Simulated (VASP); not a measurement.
# AlH4NF4 (P4_2/mbc) in VASP: electric field gradients with r2SCAN

Aim: the electric field gradients of AlH4NF4 with r2SCAN.

Everything below comes from runs of VASP 6.6.1. Logs are shortened: lines on timing, memory, paths and dates and some standing lists are left out, and cuts for length are marked.

### Step 1. The cell of the first run

Symmetry: P4_2/mbc, No. 135, tetragonal system. Conventional cell: a = 5.015 Å, b = 5.015 Å, c = 12.617 Å, α = 90.00°, β = 90.00°, γ = 90.00°. Within 2.4 Å of Al (site symmetry 2/m) lie 6 F at 1.78 to 1.81 Å. H (site symmetry 1) has 1 N at 1.03 Å within 1.4 Å. N (site symmetry -4) has 4 H at 1.03 Å within 1.4 Å. F (site symmetry 2) has 1 Al at 1.78 Å and 2 H at 1.84 Å within 2.4 Å. F (site symmetry m) has 2 Al at 1.81 Å within 2.4 Å.

### Step 2. Electric field gradients, r2SCAN

POSCAR reads:

```
AlH4NF4
1.0
    5.0145875000      0.0000000000      0.0000000000
    0.0000000000      5.0145875000      0.0000000000
    0.0000000000      0.0000000000     12.6171774600
Al H N F
4 16 4 16
Direct
    0.0000000000      0.5000000000      0.5000000000
    0.5000000000      0.0000000000      0.0000000000
    0.5000000000      0.0000000000      0.5000000000
    0.0000000000      0.5000000000      0.0000000000
    0.6687989400      0.4986991200      0.7033876500
    0.4986991200      0.3312010600      0.2033876500
    0.8312010600      0.9986991200      0.7033876500
    0.9986991200      0.1687989400      0.2033876500
    0.6687989400      0.4986991200      0.2966123500
    0.4986991200      0.3312010600      0.7966123500
    0.8312010600      0.9986991200      0.2966123500
    0.9986991200      0.1687989400      0.7966123500
    0.3312010600      0.5013008800      0.2966123500
    0.5013008800      0.6687989400      0.7966123500
    0.1687989400      0.0013008800      0.2966123500
    0.0013008800      0.8312010600      0.7966123500
    0.3312010600      0.5013008800      0.7033876500
    0.5013008800      0.6687989400      0.2033876500
    0.1687989400      0.0013008800      0.7033876500
    0.0013008800      0.8312010600      0.2033876500
    0.5000000000      0.5000000000      0.7500000000
    0.5000000000      0.5000000000      0.2500000000
    0.0000000000      0.0000000000      0.7500000000
    0.0000000000      0.0000000000      0.2500000000
    0.0000000000      0.5000000000      0.6407804800
    0.5000000000      0.0000000000      0.1407804800
    0.5000000000      0.0000000000      0.6407804800
    0.0000000000      0.5000000000      0.1407804800
    0.0000000000      0.5000000000      0.3592195200
    0.5000000000      0.0000000000      0.8592195200
    0.5000000000      0.0000000000      0.3592195200
    0.0000000000      0.5000000000      0.8592195200
    0.1998495600      0.1994976800      0.5000000000
    0.1994976800      0.8001504400      0.0000000000
    0.3001504400      0.6994976800      0.5000000000
    0.6994976800      0.6998495600      0.0000000000
    0.8001504400      0.8005023200      0.5000000000
    0.8005023200      0.1998495600      0.0000000000
    0.6998495600      0.3005023200      0.5000000000
    0.3005023200      0.3001504400      0.0000000000
```

INCAR.step1 reads:

```
PREC = Accurate
ENCUT = 520
ISMEAR = -1
SIGMA = 0.02
LREAL = Auto
LASPH = T
NELM = 100
NBANDS = 106
GGA = PE
ALGO = Normal
EDIFF = 1E-4
LWAVE = T
LCHARG = F
```

INCAR.step2 reads:

```
PREC = Accurate
ENCUT = 520
EDIFF = 1E-8
ISMEAR = -1
SIGMA = 0.02
LREAL = Auto
LASPH = T
NELM = 100
ALGO = Normal
ISIF = 2
LWAVE = F
LCHARG = F
METAGGA = R2SCAN
LMIXTAU = T
LEFG = T
NBANDS = 106
ISTART = 1
```

KPOINTS reads:

```
Automatic mesh
0
Gamma
  5 5 2
```

Potentials or basis: VASP PAW PBE potentials, release 64 (Al, H, N, F).

On the command line:

```console
$ cat potpaw_PBE.64/Al/POTCAR potpaw_PBE.64/H/POTCAR potpaw_PBE.64/N/POTCAR potpaw_PBE.64/F/POTCAR > POTCAR
$ cp INCAR.step1 INCAR
$ mpirun -np 1 vasp_std > vasp.out
$ cp INCAR.step2 INCAR
$ mpirun -np 1 vasp_std > vasp.out
```

OUTCAR:

```text
PREC = Accurate
   ENCUT = 520
   EDIFF = 1E-8
   ISMEAR = -1
   LREAL = Auto
   LASPH = T
   NELM = 100
   ISIF = 2
   METAGGA = R2SCAN
   ISTART = 1

 ion  position               nearest neighbor table
   1  0.000  0.500  0.500-  25 1.78  29 1.78  35 1.81  39 1.81  37 1.81  33 1.81
   2  0.500  0.000  0.000-  26 1.78  30 1.78  36 1.81  40 1.81  38 1.81  34 1.81
   3  0.500  0.000  0.500-  27 1.78  31 1.78  33 1.81  37 1.81  35 1.81  39 1.81
   4  0.000  0.500  0.000-  28 1.78  32 1.78  34 1.81  38 1.81  36 1.81  40 1.81
   5  0.669  0.499  0.703-  21 1.03
   6  0.499  0.331  0.203-  22 1.03
   7  0.831  0.999  0.703-  23 1.03
   8  0.999  0.169  0.203-  24 1.03
   9  0.669  0.499  0.297-  22 1.03
  10  0.499  0.331  0.797-  21 1.03
[... 16 lines left out ...]
  27  0.500  0.000  0.641-   3 1.78
  28  0.000  0.500  0.141-   4 1.78
  29  0.000  0.500  0.359-   1 1.78
  30  0.500  0.000  0.859-   2 1.78
  31  0.500  0.000  0.359-   3 1.78
  32  0.000  0.500  0.859-   4 1.78
  33  0.200  0.199  0.500-   3 1.81   1 1.81
  34  0.199  0.800  0.000-   4 1.81   2 1.81
  35  0.300  0.699  0.500-   1 1.81   3 1.81
  36  0.699  0.700  0.000-   2 1.81   4 1.81
  37  0.800  0.801  0.500-   3 1.81   1 1.81
  38  0.801  0.200  0.000-   4 1.81   2 1.81
  39  0.700  0.301  0.500-   1 1.81   3 1.81
  40  0.301  0.300  0.000-   2 1.81   4 1.81

  LATTYP: Found a simple tetragonal cell.
 ALAT       =     5.0145875000
 C/A-ratio  =     2.5160947855

  Lattice vectors:

 A1 = (   5.0145875000,   0.0000000000,   0.0000000000)
 A2 = (   0.0000000000,   5.0145875000,   0.0000000000)
 A3 = (   0.0000000000,   0.0000000000,  12.6171774600)

Analysis of symmetry for initial positions (statically):
=====================================================================
 Subroutine PRICEL returns:
 Original cell was already a primitive cell.

 Routine SETGRP: Setting up the symmetry group for a
 simple tetragonal supercell.

 Subroutine GETGRP returns: Found 16 space group operations
 (whereof  4 operations were pure point group operations)
 out of a pool of 16 trial point group operations.

The static configuration has the point symmetry C_2h.
 The point group associated with its full space group is D_4h.

Analysis of symmetry for dynamics (positions and initial velocities):
=====================================================================
 Subroutine PRICEL returns:
 Original cell was already a primitive cell.

 Routine SETGRP: Setting up the symmetry group for a
 simple tetragonal supercell.

 Subroutine GETGRP returns: Found 16 space group operations
 (whereof  4 operations were pure point group operations)
 out of a pool of 16 trial point group operations.

The dynamic configuration has the point symmetry C_2h.
 The point group associated with its full space group is D_4h.

 Subroutine INISYM returns: Found 16 space group operations
 (whereof  4 operations are pure point group operations),
 and found     1 'primitive' translations

----------------------------------------------------------------------------------------

                                     Primitive cell

  volume of cell :     317.2727

  direct lattice vectors                    reciprocal lattice vectors
     5.014587500  0.000000000  0.000000000     0.199418197  0.000000000  0.000000000
     0.000000000  5.014587500  0.000000000     0.000000000  0.199418197  0.000000000
     0.000000000  0.000000000 12.617177460     0.000000000  0.000000000  0.079257029

  length of vectors
     5.014587500  5.014587500 12.617177460     0.199418197  0.199418197  0.079257029

[... 142 lines left out ...]
   NELM   =    100;   NELMIN=  2; NELMDL=  0     # of ELM steps
   EDIFF  = 0.1E-07   stopping-criterion for ELM
   LREAL  =      T    real-space projection
   EDIFFG = 0.1E-06   stopping-criterion for IOM
   NSW    =      0    number of steps for IOM
   IBRION =     -1    ionic relax: 0-MD 1-quasi-New 2-CG
   NFREE  =      0    steps in history (QN), initial steepest desc. (CG)
   ISIF   =      2    stress and relaxation
   ISYM   =      2    0-nonsym 1-usesym 2-fastsym
   POTIM  = 0.5000    time-step for ionic-motion
   TEBEG  =    0.0;   TEEND  =   0.0 temperature during run
   PSTRESS=    0.0 pullay stress
   NELECT =     160.0000    total number of electrons
   NUPDOWN=      -1.0000    fix difference up-down
   EMIN   =  10.00;   EMAX   =-10.00  energy-range for DOS
   EFERMI =   0.00;   METHOD = LEGACY
   ISMEAR =    -1;   SIGMA  =   0.02  broadening in eV -4-tet -1-fermi 0-gaus
   EFERMI_NEDOS =   21; number of points for ismear=-14 and -15
   IALGO  =     38    algorithm
   IMIX   =      4    mixing-type and parameters
     AMIX     =   0.40;   BMIX     =  1.00
     AMIX_MAG =   1.60;   BMIX_MAG =  1.00
  volume/ion in A,a.u.               =       7.93        53.53
  Fermi-wavevector in a.u.,A,eV,Ry     =   1.303079  2.462461 23.102881  1.698014
  Thomas-Fermi vector in A             =   2.434104
   LORBIT       =      0    0 simple, 1 ext, 2 COOP (PROOUT), +10 PAW based schemes
   METAGGA = R2SCAN    functional components
   LHFCALC =     F    Hartree Fock is set to
   AEXX    =    0.0000 exact exchange contribution
   IVDW    =     0    specifies the selected vdW correction
   LEPSILON=     F    determine dielectric tensor
   LRPA    =     F    only Hartree local field effects (RPA)
 non-spin polarized calculation
  energy-cutoff  :      520.00
  volume of cell :      317.27
 maximum number of plane-waves:      8574
 NGX is ok and might be reduce to    40
   NGX = 19   NGY = 19   NGZ = 47

 number of electron     159.9999955 magnetization

 Free energy of the ion-electron system (eV)
  ---------------------------------------------------
  ext. energy  EPLUGINS =         0.00000000
  ---------------------------------------------------
  free energy    TOTEN  =      -254.42431730 eV

  energy without entropy =     -254.42431730  energy(sigma->0) =     -254.42431730

 E-fermi :  -1.0530     XC(G=0): -10.0085

 val. band max:       -1.5880927759   @ k =   0.0000   0.0000   0.0000
 cond. band min:       6.4014108420   @ k =   0.0000   0.0000   0.0000
 fundamental gap:      7.9895036179
 Fermi energy:        -1.0529753971

 k-point     1 :       0.0000    0.0000    0.0000
  band No.  band energies     occupation
      1     -24.5634      2.00000
      2     -24.5530      2.00000
      3     -23.7347      2.00000
      4     -23.7347      2.00000
      5     -23.7319      2.00000
      6     -23.7319      2.00000
[... 1129 lines left out ...]
     91      11.1483      0.00000
     92      11.1483      0.00000
 [bands above 92 left out]

------------------------ aborting loop because EDIFF is reached ----------------------------------------

  FORCE on cell =-STRESS in cart. coord.  units (eV):
  Direction    XX          YY          ZZ          XY          YZ          ZX
  --------------------------------------------------------------------------------------
  -------------------------------------------------------------------------------------
  Total        1.5984349      1.5984349      1.3862293      0.0000000     -0.0000000      0.0000000
  in kB        8.0718465      8.0718465      7.0002415      0.0000000     -0.0000000      0.0000000
  external PRESSURE =       7.7146448 kB  Pullay stress =       0.0000000 kB

 VOLUME and BASIS-vectors are now :
 -----------------------------------------------------------------------------
  energy-cutoff  :      520.00
  volume of cell :      317.27
      direct lattice vectors                 reciprocal lattice vectors
     5.014587500  0.000000000  0.000000000     0.199418197  0.000000000  0.000000000
     0.000000000  5.014587500  0.000000000     0.000000000  0.199418197  0.000000000
     0.000000000  0.000000000 12.617177460     0.000000000  0.000000000  0.079257029

 POSITION                                       TOTAL-FORCE (eV/Angst)
 -----------------------------------------------------------------------------------
      0.00000      2.50729      6.30859        -0.000000      0.000000      0.000000
      2.50729      0.00000      0.00000        -0.000000      0.000000      0.000000
      2.50729      0.00000      6.30859        -0.000000      0.000000      0.000000
      0.00000      2.50729      0.00000        -0.000000      0.000000      0.000000
      3.35375      2.50077      8.87477        -0.020571      0.000592      0.013552
      2.50077      1.66084      2.56618         0.000592      0.020571      0.013552
[... 32 lines left out ...]
      3.50946      1.50690      6.30859        -0.027302      0.025184      0.000000
      1.50690      1.50513      0.00000         0.025184      0.027302      0.000000
 -----------------------------------------------------------------------------------
    total drift:                                0.000000      0.000000      0.000000

  FREE ENERGIE OF THE ION-ELECTRON SYSTEM (eV)
  ---------------------------------------------------
  free  energy   TOTEN  =      -254.4243172979 eV

  energy  without entropy=     -254.4243172979  energy(sigma->0) =     -254.42431730

 Electric field gradients (V/A^2)
---------------------------------------------------------------------
 ion       V_xx      V_yy      V_zz      V_xy      V_xz      V_yz
---------------------------------------------------------------------
   1       9.640     9.851   -19.491    -0.398    -0.000    -0.000
   2       9.851     9.640   -19.491     0.398    -0.000    -0.000
   3       9.640     9.851   -19.491     0.398    -0.000     0.000
   4       9.851     9.640   -19.491    -0.398    -0.000    -0.000
   5      13.904   -13.955     0.051    -0.245   -20.256     0.125
   6     -13.955    13.904     0.051     0.245     0.125    20.256
[... 32 lines left out ...]
  39      28.575    29.715   -58.290    79.711    -0.000     0.000
  40      29.715    28.575   -58.290   -79.711    -0.000     0.000
---------------------------------------------------------------------

 Electric field gradients after diagonalization (V/A^2)
 (convention: |V_zz| > |V_xx| > |V_yy|)
----------------------------------------------------------------------
 ion       V_xx      V_yy      V_zz     asymmetry (V_yy - V_xx)/ V_zz
----------------------------------------------------------------------
   1      10.157     9.334   -19.491       0.042
   2      10.157     9.334   -19.491       0.042
   3      10.157     9.334   -19.491       0.042
   4      10.157     9.334   -19.491       0.042
   5     -14.434   -13.953    28.387       0.017
   6     -14.434   -13.953    28.387       0.017
[... 32 lines left out ...]
  39     -58.290   -50.568   108.858       0.071
  40     -58.290   -50.568   108.858       0.071
----------------------------------------------------------------------

           NMR quadrupolar parameters

 Cq : quadrupolar parameter    Cq=e*Q*V_zz/h
 eta: asymmetry parameters     (V_yy - V_xx)/ V_zz
 Q  : nuclear electric quadrupole moment in mb (millibarn)
----------------------------------------------------------------------
 ion       Cq(MHz)       eta       Q (mb)
----------------------------------------------------------------------
   1      -0.047       0.042       1.000
   2      -0.047       0.042       1.000
   3      -0.047       0.042       1.000
   4      -0.047       0.042       1.000
   5       0.069       0.017       1.000
   6       0.069       0.017       1.000
[... 32 lines left out ...]
  39       0.263       0.071       1.000
  40       0.263       0.071       1.000
----------------------------------------------------------------------
```

It took 74 min on 1 thread of AMD EPYC 7R43 (Zen 3), shared host; peak memory 0.51 GiB.

What came out:

| Property | Result |
| --- | --- |
| Free energy | -254.4243 eV |
| Pressure | 0.8 GPa |
| Largest force | 0.037 eV/Å |
| Band gap on the k mesh | 7.99 eV, direct |

Forces in eV/Å, atoms in the order of the input:
```
Al   0.000  0.000  0.000
Al   0.000  0.000  0.000
Al   0.000  0.000  0.000
Al   0.000  0.000  0.000
H   -0.021  0.001  0.014
H    0.001  0.021  0.014
H    0.021  0.001  0.014
H    0.001 -0.021  0.014
H   -0.021  0.001 -0.014
H    0.001  0.021 -0.014
H    0.021  0.001 -0.014
H    0.001 -0.021 -0.014
H    0.021 -0.001 -0.014
H   -0.001 -0.021 -0.014
H   -0.021 -0.001 -0.014
H   -0.001  0.021 -0.014
H    0.021 -0.001  0.014
H   -0.001 -0.021  0.014
H   -0.021 -0.001  0.014
H   -0.001  0.021  0.014
N    0.000  0.000  0.000
N    0.000  0.000  0.000
N    0.000  0.000  0.000
N    0.000  0.000  0.000
F    0.000  0.000  0.022
F    0.000  0.000  0.022
F    0.000  0.000  0.022
F    0.000  0.000  0.022
F    0.000  0.000 -0.022
F    0.000  0.000 -0.022
F    0.000  0.000 -0.022
F    0.000  0.000 -0.022
F   -0.027 -0.025  0.000
F   -0.025  0.027  0.000
F    0.027 -0.025  0.000
F   -0.025 -0.027  0.000
F    0.027  0.025  0.000
F    0.025 -0.027  0.000
F   -0.027  0.025  0.000
F    0.025  0.027  0.000
```

Stress tensor (GPa, compression positive):
```
0.81 0.00 0.00
0.00 0.81 0.00
0.00 0.00 0.70
```

Levels at points of the mesh, in eV from the valence-band top:
```csv
k point,band 76,band 77,band 78,band 79,band 80,band 81,band 82,band 83,band 84,band 85
"(0.00, 0.00, 0.00)",-0.40,-0.19,-0.19,0.00,0.00,7.99,9.21,9.85,11.77,11.87
"(0.00, 0.00, 0.50)",-0.43,-0.09,-0.09,-0.06,-0.06,8.40,8.40,10.96,10.96,11.81
```

Electric field gradients, principal values (V/Å²):
| atom | least | middle | greatest (by size) |
| --- | --- | --- | --- |
| 1 Al | 9.334 | 10.157 | -19.491 |
| 2 Al | 9.334 | 10.157 | -19.491 |
| 3 Al | 9.334 | 10.157 | -19.491 |
| 4 Al | 9.334 | 10.157 | -19.491 |
| 5 H | -13.953 | -14.434 | 28.387 |
| 6 H | -13.953 | -14.434 | 28.387 |
| 7 H | -13.953 | -14.434 | 28.387 |
| 8 H | -13.953 | -14.434 | 28.387 |
| 9 H | -13.953 | -14.434 | 28.387 |
| 10 H | -13.953 | -14.434 | 28.387 |
| 11 H | -13.953 | -14.434 | 28.387 |
| 12 H | -13.953 | -14.434 | 28.387 |
| 13 H | -13.953 | -14.434 | 28.387 |
| 14 H | -13.953 | -14.434 | 28.387 |
| 15 H | -13.953 | -14.434 | 28.387 |
| 16 H | -13.953 | -14.434 | 28.387 |
| 17 H | -13.953 | -14.434 | 28.387 |
| 18 H | -13.953 | -14.434 | 28.387 |
| 19 H | -13.953 | -14.434 | 28.387 |
| 20 H | -13.953 | -14.434 | 28.387 |
| 21 N | -0.121 | -0.121 | 0.241 |
| 22 N | -0.121 | -0.121 | 0.241 |
| 23 N | -0.121 | -0.121 | 0.241 |
| 24 N | -0.121 | -0.121 | 0.241 |
| 25 F | -7.441 | -44.949 | 52.390 |
| 26 F | -7.441 | -44.949 | 52.390 |
| 27 F | -7.441 | -44.949 | 52.390 |
| 28 F | -7.441 | -44.949 | 52.390 |
| 29 F | -7.441 | -44.949 | 52.390 |
| 30 F | -7.441 | -44.949 | 52.390 |
| 31 F | -7.441 | -44.949 | 52.390 |
| 32 F | -7.441 | -44.949 | 52.390 |
| 33 F | -50.568 | -58.290 | 108.858 |
| 34 F | -50.568 | -58.290 | 108.858 |
| 35 F | -50.568 | -58.290 | 108.858 |
| 36 F | -50.568 | -58.290 | 108.858 |
| 37 F | -50.568 | -58.290 | 108.858 |
| 38 F | -50.568 | -58.290 | 108.858 |
| 39 F | -50.568 | -58.290 | 108.858 |
| 40 F | -50.568 | -58.290 | 108.858 |

Caveat: without QUAD_EFG the Cq values of the log hold for a quadrupole moment of 1 mb, not for the nuclei; the PAW data sets were made with another functional, which shifts forces and pressure a little.
